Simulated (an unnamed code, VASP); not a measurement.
# Cross-check of MgTe2Pb between VASP and the unnamed code

One calculation is typed for both programs; each brings its own data sets and cutoff. How far apart do they land? The cell is invented: As first built, before any earlier steps moved the atoms: it takes the MgCdTe2 structure with some of its atoms replaced by other elements, volume scaled by an estimate. It may not be a known or stable phase. The cell comes out of the VASP series on this material, whose earlier steps may have relaxed, scaled or displaced it; both programs get it as it stands.

Method: plane waves, with VASP 6.6.1 beside it; band structure at HSE06 and band structure at B3LYP, in the unnamed code.

## Step 1: Starting point

The structure is tetragonal, space group P-4m2 (No. 115). The conventional cell has a = 4.856 Å, b = 4.856 Å, c = 6.989 Å, α = 90.00°, β = 90.00°, γ = 90.00°. Nearest to Pb lie 4 Te at 3.16 Å. Te has 2 Mg at 2.84 Å and 2 Pb at 3.16 Å nearest. Mg has 4 Te at 2.84 Å nearest. As first built, before any earlier steps moved the atoms: sites of the MgCdTe2 structure (space group 115) filled with other elements, volume scaled by an estimate. Farther neighbours and most contacts between anions are not listed.

## Step 2: unnamed code: band structure, HSE06

The unnamed code runs on its default PAW (the set named soft_2) files.

Levels along a path test the potential and the projectors away from the mesh points.

Contents of input.yaml:

```yaml
crystal:
  lattice:
    - [4.8556872069, 0.0, 0.0]
    - [0.0, 4.8556872069, 0.0]
    - [0.0, 0.0, 6.9888935447]
  atoms:
    - { symbol: Pb, position: [0.0, 0.0, 0.0] }
    - { symbol: Te, position: [0.0, 0.5, 0.2884569215] }
    - { symbol: Te, position: [0.5, 0.0, 0.7115430785] }
    - { symbol: Mg, position: [0.5, 0.5, 0.5] }
hamiltonian:
  xc: { exchange: pbe, correlation: pbe, exx: { coeff: 0.25, omega: 0.2 } }
  pseudopotentials: { kind: paw }
kpoints:
  mp_grid: { grid: [3, 3, 2] }
  band_path:
    path:
      - [0.0, 0.0, 0.0]
      - [0.0, 0.4, 0.0]
      - [0.3, 0.5, 0.0]
      - [0.5, 0.5, 0.0]
      - [0.3, 0.3, 0.0]
      - [0.0, 0.0, 0.1]
      - [0.0, 0.0, 0.5]
      - [0.0, 0.4, 0.5]
      - [0.3, 0.5, 0.5]
      - [0.5, 0.5, 0.5]
      - [0.3, 0.3, 0.5]
      - [0.0, 0.5, 0.1]
      - [0.5, 0.5, 0.0]
      - [0.5, 0.5, 0.5]
    npoints: 1
scf:
  occupations: { method: gaussian, width: 0.02 }
  n_extra_bands: 8
output:
  forces: true
  stress: true
  eigenvalues: true
```

The run is started by

```console
> dft run input.yaml --threads 4 --pin off --max-ram 9216MiB --backend cpu --events-out ev --progress --plain --runs-dir out
```

Numbers of over 12 decimals in the logs are rounded to 6 here.

The log of the run:

```text
Warning: output.stress: scf.convergence.dr2_threshold = 1e-7 eV (the SCF's general default) is looser than the 4e-10 eV advised for a printed stress (1e-10 eV for each atom of the cell: 4). What an SCF threshold leaves in a stress goes as its square root, and in the free energy as the threshold itself, and one threshold admits the most on a small cell: [figures from the program's tests cut] Set scf.convergence.dr2_threshold to 4e-10 eV or tighter. The threshold is an SCF's pass mark: one that does not reach it within its budget of iterations ends unconverged, or closes short of it on a stop that the run arms, and scf.convergence.dr2_threshold's page says what that costs each kind of run
Warning: output.stress: scf.exx.energy_threshold = 1e-6 eV is looser than the 4e-8 eV advised for a stress under a hybrid functional (1e-8 eV for each atom of the cell: 4). Every SCF of the exchange loop can meet its threshold on dr2 while the loop round them stops early: no threshold on dr2 bounds what that leaves in the stress. Set scf.exx.energy_threshold to 4e-8 eV or tighter. The threshold is the loop's pass mark: a loop that does not reach it within its budget of cycles ends unconverged, and scf.exx.energy_threshold's page has the law
scf.n_extra_bands = 8 over 28 filled bands (N_el = 56.0): the run solves 36 bands
Engine: dft, aarch64-unknown-linux-gnu
Pseudopotentials: kind: paw
Pseudopotential: Pb, paw, valence charge 14, recommended cutoff 420 eV (normal), Pb.paw
Pseudopotential: Te, paw, valence charge 16, recommended cutoff 420 eV (normal), Te.paw
Pseudopotential: Mg, paw, valence charge 10, recommended cutoff 420 eV (normal), Mg.paw
Functional definition: unnamed
  parameter a_1 = 0.25
  parameter omega_1 = 0.2/angstrom
  exchange = pbe_x + (-a_1)*pbe_x_sr(omega_1) + a_1*exact_x_sr(omega_1)
  correlation = pbe_c
Crystal: 4 atoms, lattice volume = 164.782 Å³
Basis set: ecut = 420 eV, 3251 PW (Γ), exchange–correlation on 72×72×96 points (8 copies of the dense FFT grid, shifted against one another)
Bands: 36, of which v1, the nominal top of the filled ones, is band 28 counted from 1 (27 counted from 0)
Symmetry: 8 space group operations
Space group: P-4m2 (ITA 115), of the structure as read, at distance tolerance 5.5e-5 Å
k-points: 6 of 18
Non-local potential: Pb, projectors of the file, l = 0: 2, l = 1: 2, l = 2: 2, l = 3: 2
Non-local potential: Te, projectors of the file, l = 0: 2, l = 1: 2, l = 2: 2, l = 3: 2
Non-local potential: Mg, projectors of the file, l = 0: 3, l = 1: 2, l = 2: 1
PAW form: soft (Blöchl's): semilocal exchange-correlation on the pseudo side does not see the compensation charge
PAW frozen core: Pb, regenerated for the run's functional, and the local potential with it (the file was generated under x = pbe(κ = 0.804, μ = 0.219515), c = pbe(β = 0.066725))
PAW frozen core: Te, regenerated for the run's functional, and the local potential with it (the file was generated under x = pbe(κ = 0.804, μ = 0.219515), c = pbe(β = 0.066725))
PAW frozen core: Mg, regenerated for the run's functional, and the local potential with it (the file was generated under x = pbe(κ = 0.804, μ = 0.219515), c = pbe(β = 0.066725))
PAW one-centre angular grid: Pb, 590 points (default); XC on 64 Gauss nodes
PAW one-centre angular grid: Te, 590 points (default); XC on 64 Gauss nodes
PAW one-centre angular grid: Mg, 110 points (default); XC on 96 Gauss nodes
Initial density: superposition of atomic densities (neutral atoms: chi_scale 0, normalization atom), corrected by the library's trained network
Initial wavefunctions: pseudopotential atomic-orbital guess
Functional: x = pbe(κ = 0.804, μ = 0.219515), c = pbe(β = 0.066725), warm-up for x = pbe(κ = 0.804, μ = 0.219515) + 0.25 (exact − pbe) at short range (hse, ω = 0.2 Å⁻¹), c = pbe(β = 0.066725)
SCF iter   1: F=—  HF=-27792.168249 eV  |F-HF|=—  |Δ(HF+E_count)|=         —  Δρ=1.27e-3  dr2=8.67e-3  ethr=1.77e-3  ⟨swp⟩=15.0  Hψ=1010  notcnv=0
preconditioner: auto → none  [insulator: Δε(μ)=1.356 eV  Ē_g=8.550 eV  σ=0.020 eV  W_gap=1.00  n_scr=36 (ndim 8)  ℏωp=12.3 eV  f_vac=0.161  D(μ)=0.00/eV (n_scr^D=0)]
SCF iter   2: F=—  HF=-27792.168213 eV  |F-HF|=—  |Δ(HF+E_count)|=   3.57e-5  Δρ=6.55e-4  dr2=2.82e-3  ethr=1.55e-5  ⟨swp⟩=5.8  Hψ=690  notcnv=0  defer=6
SCF iter   3: F=—  HF=-27792.167985 eV  |F-HF|=—  |Δ(HF+E_count)|=   2.28e-4  Δρ=3.58e-4  dr2=4.96e-4  ethr=5.04e-6  ⟨swp⟩=4.8  Hψ=540  notcnv=0  defer=1
SCF iter   4: F=-27792.168131 eV  HF=-27792.168087 eV  |F-HF|=4.40e-5  |Δ(HF+E_count)|=   1.02e-4  Δρ=1.71e-4  dr2=7.64e-5  ethr=8.86e-7  ⟨swp⟩=3.2  Hψ=421  notcnv=0  defer=1
SCF 1 stopped early in 4 iterations: F = -27792.168131 eV  dr2 = 7.64e-5
  greatest PAW one-centre occupation: 1.000 electrons in one spin orbital (limit 2), on the Mg atom at site 3 (counted from 0), in its partial waves of l = 0
Initial density: handed on by an earlier stage of this run
Initial wavefunctions: those handed on with the density
Functional: x = pbe(κ = 0.804, μ = 0.219515) + 0.25 (exact − pbe) at short range (hse, ω = 0.2 Å⁻¹), c = pbe(β = 0.066725)
[...]
SCF iter   4: F=—  HF=-27805.165699 eV  |F-HF|=—  |Δ(HF+E_count)|=   6.57e-4  Δρ=2.33e-4  dr2=1.26e-4  ethr=1.36e-6  ⟨swp⟩=4.0  Hψ=521  notcnv=0
SCF iter   5: F=—  HF=-27805.165946 eV  |F-HF|=—  |Δ(HF+E_count)|=   2.47e-4  Δρ=1.69e-4  dr2=1.51e-4  ethr=1.43e-7  ⟨swp⟩=4.2  Hψ=504  notcnv=0
iter 6 solved again at ethr=2.07e-9 eV; its pass at ethr=1.43e-7 eV (dr2=1.16e-6 eV) is discarded
SCF iter   6: F=-27805.165912 eV  HF=-27805.165912 eV  |F-HF|=4.00e-7  |Δ(HF+E_count)|=   3.38e-5  Δρ=2.33e-5  dr2=2.40e-6  ethr=2.07e-9  ⟨swp⟩=4.8  Hψ=1044  notcnv=0
SCF 2 stopped early in 6 iterations: F = -27805.165912 eV  dr2 = 2.40e-6
  Residual-converged pass: ⟨swp⟩=4.0  Hψ=580  notcnv=0  max |occ|·‖R‖ = 6.2e-6 eV (tolerance 6.7e-6 eV)  dr2=2.43e-6  dr2_onsite=1.39e-7  max |Δocc| = 0.0e0
hybrid outer 1: dexx = +9.461e-3 eV, tail = 1.25e-4 eV
Exchange kernel: α = 0.2500, screened, ω = 0.2000 Å⁻¹, Wigner–Seitz truncation, v(0) = 1096.0540 eV·Å³, q-mesh 3×3×2, nearest image of the exchange supercell L = 13.98 Å, pair-density grid 24×24×32, without the augmentation charges, whose exchange is taken in its separable form by FFT convolution over the k-point mesh (sized by the pseudopotential files, 36×36×48 at the most), smooth part of the exact exchange by density-matrix convolution
Frozen-core exchange: fock
SCF iter   1: F=—  HF=-27805.165878 eV  |F-HF|=—  |Δ(HF+E_count)|=         —  Δρ=3.44e-5  dr2=4.52e-6  ethr=1.12e-6  ⟨swp⟩=3.8  Hψ=444  notcnv=0
preconditioner: auto → none  [insulator: Δε(μ)=1.863 eV  Ē_g=9.658 eV  σ=0.020 eV  W_gap=1.00  n_scr=36 (ndim 8)  ℏωp=12.3 eV  f_vac=0.169  D(μ)=0.00/eV (n_scr^D=0)]
SCF iter   2: F=—  HF=-27805.165877 eV  |F-HF|=—  |Δ(HF+E_count)|=   7.71e-7  Δρ=8.88e-6  dr2=2.04e-7  ethr=7.71e-9  ⟨swp⟩=4.0  Hψ=571  notcnv=0
SCF iter   3: F=—  HF=-27805.165878 eV  |F-HF|=—  |Δ(HF+E_count)|=   3.88e-7  Δρ=5.32e-6  dr2=9.50e-8  ethr=1.93e-10  ⟨swp⟩=4.7  Hψ=583  notcnv=0  defer=1
SCF iter   4: F=—  HF=-27805.165878 eV  |F-HF|=—  |Δ(HF+E_count)|=   2.06e-8  Δρ=1.86e-6  dr2=3.25e-9  ethr=1.46e-10  ⟨swp⟩=3.7  Hψ=440  notcnv=0  defer=1
SCF iter   5: F=-27805.165878 eV  HF=-27805.165878 eV  |F-HF|=2.91e-11  |Δ(HF+E_count)|=  7.09e-10  Δρ=4.03e-7  dr2=4.69e-10  ethr=5.17e-12  ⟨swp⟩=3.7  Hψ=531  notcnv=0  defer=1
SCF 3 converged in 5 iterations: F = -27805.165878 eV  dr2 = 4.69e-10
  Residual-converged pass: ⟨swp⟩=4.0  Hψ=526  notcnv=0  max |occ|·‖R‖ = 6.1e-7 eV (tolerance 6.3e-7 eV)  dr2=4.74e-10  dr2_onsite=3.20e-11  max |Δocc| = 0.0e0
hybrid outer 2: dexx = +4.664e-7 eV, tail = 2.12e-8 eV, Δε = 2.33e-3 eV (about 7.21e-5 eV left of the loop's levels), ΔF = 7.27e-3 eV/Å (tail 1.08e-3)
Exchange kernel: α = 0.2500, screened, ω = 0.2000 Å⁻¹, Wigner–Seitz truncation, v(0) = 1096.0540 eV·Å³, q-mesh 3×3×2, nearest image of the exchange supercell L = 13.98 Å, pair-density grid 24×24×32, without the augmentation charges, whose exchange is taken in its separable form by FFT convolution over the k-point mesh (sized by the pseudopotential files, 36×36×48 at the most), smooth part of the exact exchange by density-matrix convolution
Frozen-core exchange: fock
SCF iter   1: F=—  HF=-27805.165878 eV  |F-HF|=—  |Δ(HF+E_count)|=         —  Δρ=7.94e-7  dr2=7.10e-10  ethr=1.90e-10  ⟨swp⟩=7.8  Hψ=569  notcnv=0
preconditioner: auto → none  [insulator: Δε(μ)=1.862 eV  Ē_g=9.658 eV  σ=0.020 eV  W_gap=1.00  n_scr=36 (ndim 8)  ℏωp=12.3 eV  f_vac=0.170  D(μ)=0.00/eV (n_scr^D=0)]
SCF iter   2: F=-27805.165878 eV  HF=-27805.165878 eV  |F-HF|=2.55e-11  |Δ(HF+E_count)|=  7.28e-11  Δρ=2.71e-7  dr2=8.97e-11  ethr=1.47e-12 (applied; sched 1.24e-12)  ⟨swp⟩=4.0  Hψ=514  notcnv=0
SCF 4 converged in 2 iterations: F = -27805.165878 eV  dr2 = 8.97e-11
  Residual-converged pass: ⟨swp⟩=3.0  Hψ=410  notcnv=0  max |occ|·‖R‖ = 1.1e-6 eV (tolerance 1.2e-6 eV)  dr2=8.94e-11  dr2_onsite=8.29e-12  max |Δocc| = 0.0e0
hybrid outer 3: dexx = +1.499e-10 eV, tail = 2.01e-10 eV, Δε = 2.27e-5 eV (about 4.62e-6 eV left of the loop's levels), ΔF = 1.21e-4 eV/Å (tail 6.06e-5)
NSCF: frozen V_eff on 14 k-points
hybrid SCF converged: 3 outer / 13 inner (+4 warm-up), last move |dexx| = 1.50e-10 eV, tail = 2.01e-10 eV
Stability not checked: this state was not tested for a lower state beside it, because the functional holds exact exchange (a hybrid, or Hartree-Fock), whose exchange loop this test does not read (fock_operator; see scf.lower_state_search)
Free energy (F): -27805.165878 eV
Frozen-core exchange: fock
Harris-Foulkes:  -27805.165878 eV  (|F-HF|=2.55e-11)
Internal energy: -27805.165878 eV  (E = F + TS)
E sigma→0 (E₀):  -27805.165878 eV
Fermi energy:    5.417358 eV
--- Per-component energies (eV) ---
  E_band       = -1225.580881
  E_kinetic    = 722.038609
  E_local      = -6497.781643  (includes V_loc(G=0)·N_el)
  E_nonlocal   = -178.259153
  E_hartree    = 3178.050057
  E_xc         = -398.704877
  E_vxc        = -302.410283  (∫ρ·V_xc dr)
  E_exx        = -173.686799  (= α·E_x^exact, valence–valence)
  E_paw        = -19961.312968  (= ΣΔE_a)
  E_vpaw       = -977.894243  (= ΣTr[D̂ρ^β])
  E_aug_tail   = -0.000347  (compensation charges beyond the density's cutoff)
  E_ewald      = -4495.445353
  E_core_change = -0.063403  (= ΣΔE_core)
  E_smearing   = -0.000000  (= −TS)
  E_closure    = 0.000000  (closes the sum)
  Σ components = -27805.165878   (vs F -27805.165878, Δ=0.00e0)
--- Forces (eV/Å), atoms counted from 1 ---
  atom   1  Pb     0.00000000     0.00000000    -0.00000000
  atom   2  Te    -0.00000000    -0.00000000    -0.06790072
  atom   3  Te    -0.00000000     0.00000000     0.06790072
  atom   4  Mg    -0.00000000     0.00000000     0.00000000
  max |Σ_I F_I| component: 1.56e-16 eV/Å
--- Stress (GPa, compression-positive) ---
       -0.431869       0.000000       0.000000
        0.000000      -0.431869       0.000000
        0.000000       0.000000      -0.568250
  P = ⅓ Tr σ = -0.4773 GPa (-4.773 kbar)
--- Band table (eV; the first three rows and the last of 6) ---
  k-point 0: bands = [... 24 lower, 2.7381, 3.0269, 3.4025, 3.4025, 6.7167, 7.0903, 7.5413, 7.5413, ... 4 higher]
  k-point 1: bands = [... 24 lower, 2.5396, 2.6959, 2.6959, 4.2900, 6.3482, 7.8111, 8.0963, 8.2101, ... 4 higher]
  k-point 2: bands = [... 24 lower, 2.2943, 2.4457, 3.1536, 4.4013, 7.1072, 7.8388, 7.8969, 8.1723, ... 4 higher]
  k-point 5: bands = [... 24 lower, 1.6399, 2.3019, 2.6993, 4.4862, 7.0311, 7.8455, 8.8829, 9.3808, ... 4 higher]
```

Run time: 1.7 min. Hardware: 4 threads of Arm Neoverse N1, shared host; peak memory 1.4 GiB.

Reading the cycles: dr2 is the Hartree energy of the density residual (eV), the measure of convergence; HF is the Harris–Foulkes estimate of the energy, which meets the free energy F at convergence.

(Continued in part 2 of 2.)

[Lines on the potential files, build, host, timing and source positions are cut from VASP's logs without a mark.]

[Logs are printed without paths, hosts, clocks, repeated set-up lines and the standing remarks that a program may print on its own settings, such as how far it seeks lower states.]

[Hosts, paths, dates, database ids (printed as entryN), source tags and the programs' standing remarks are cut or masked in the printed files.]
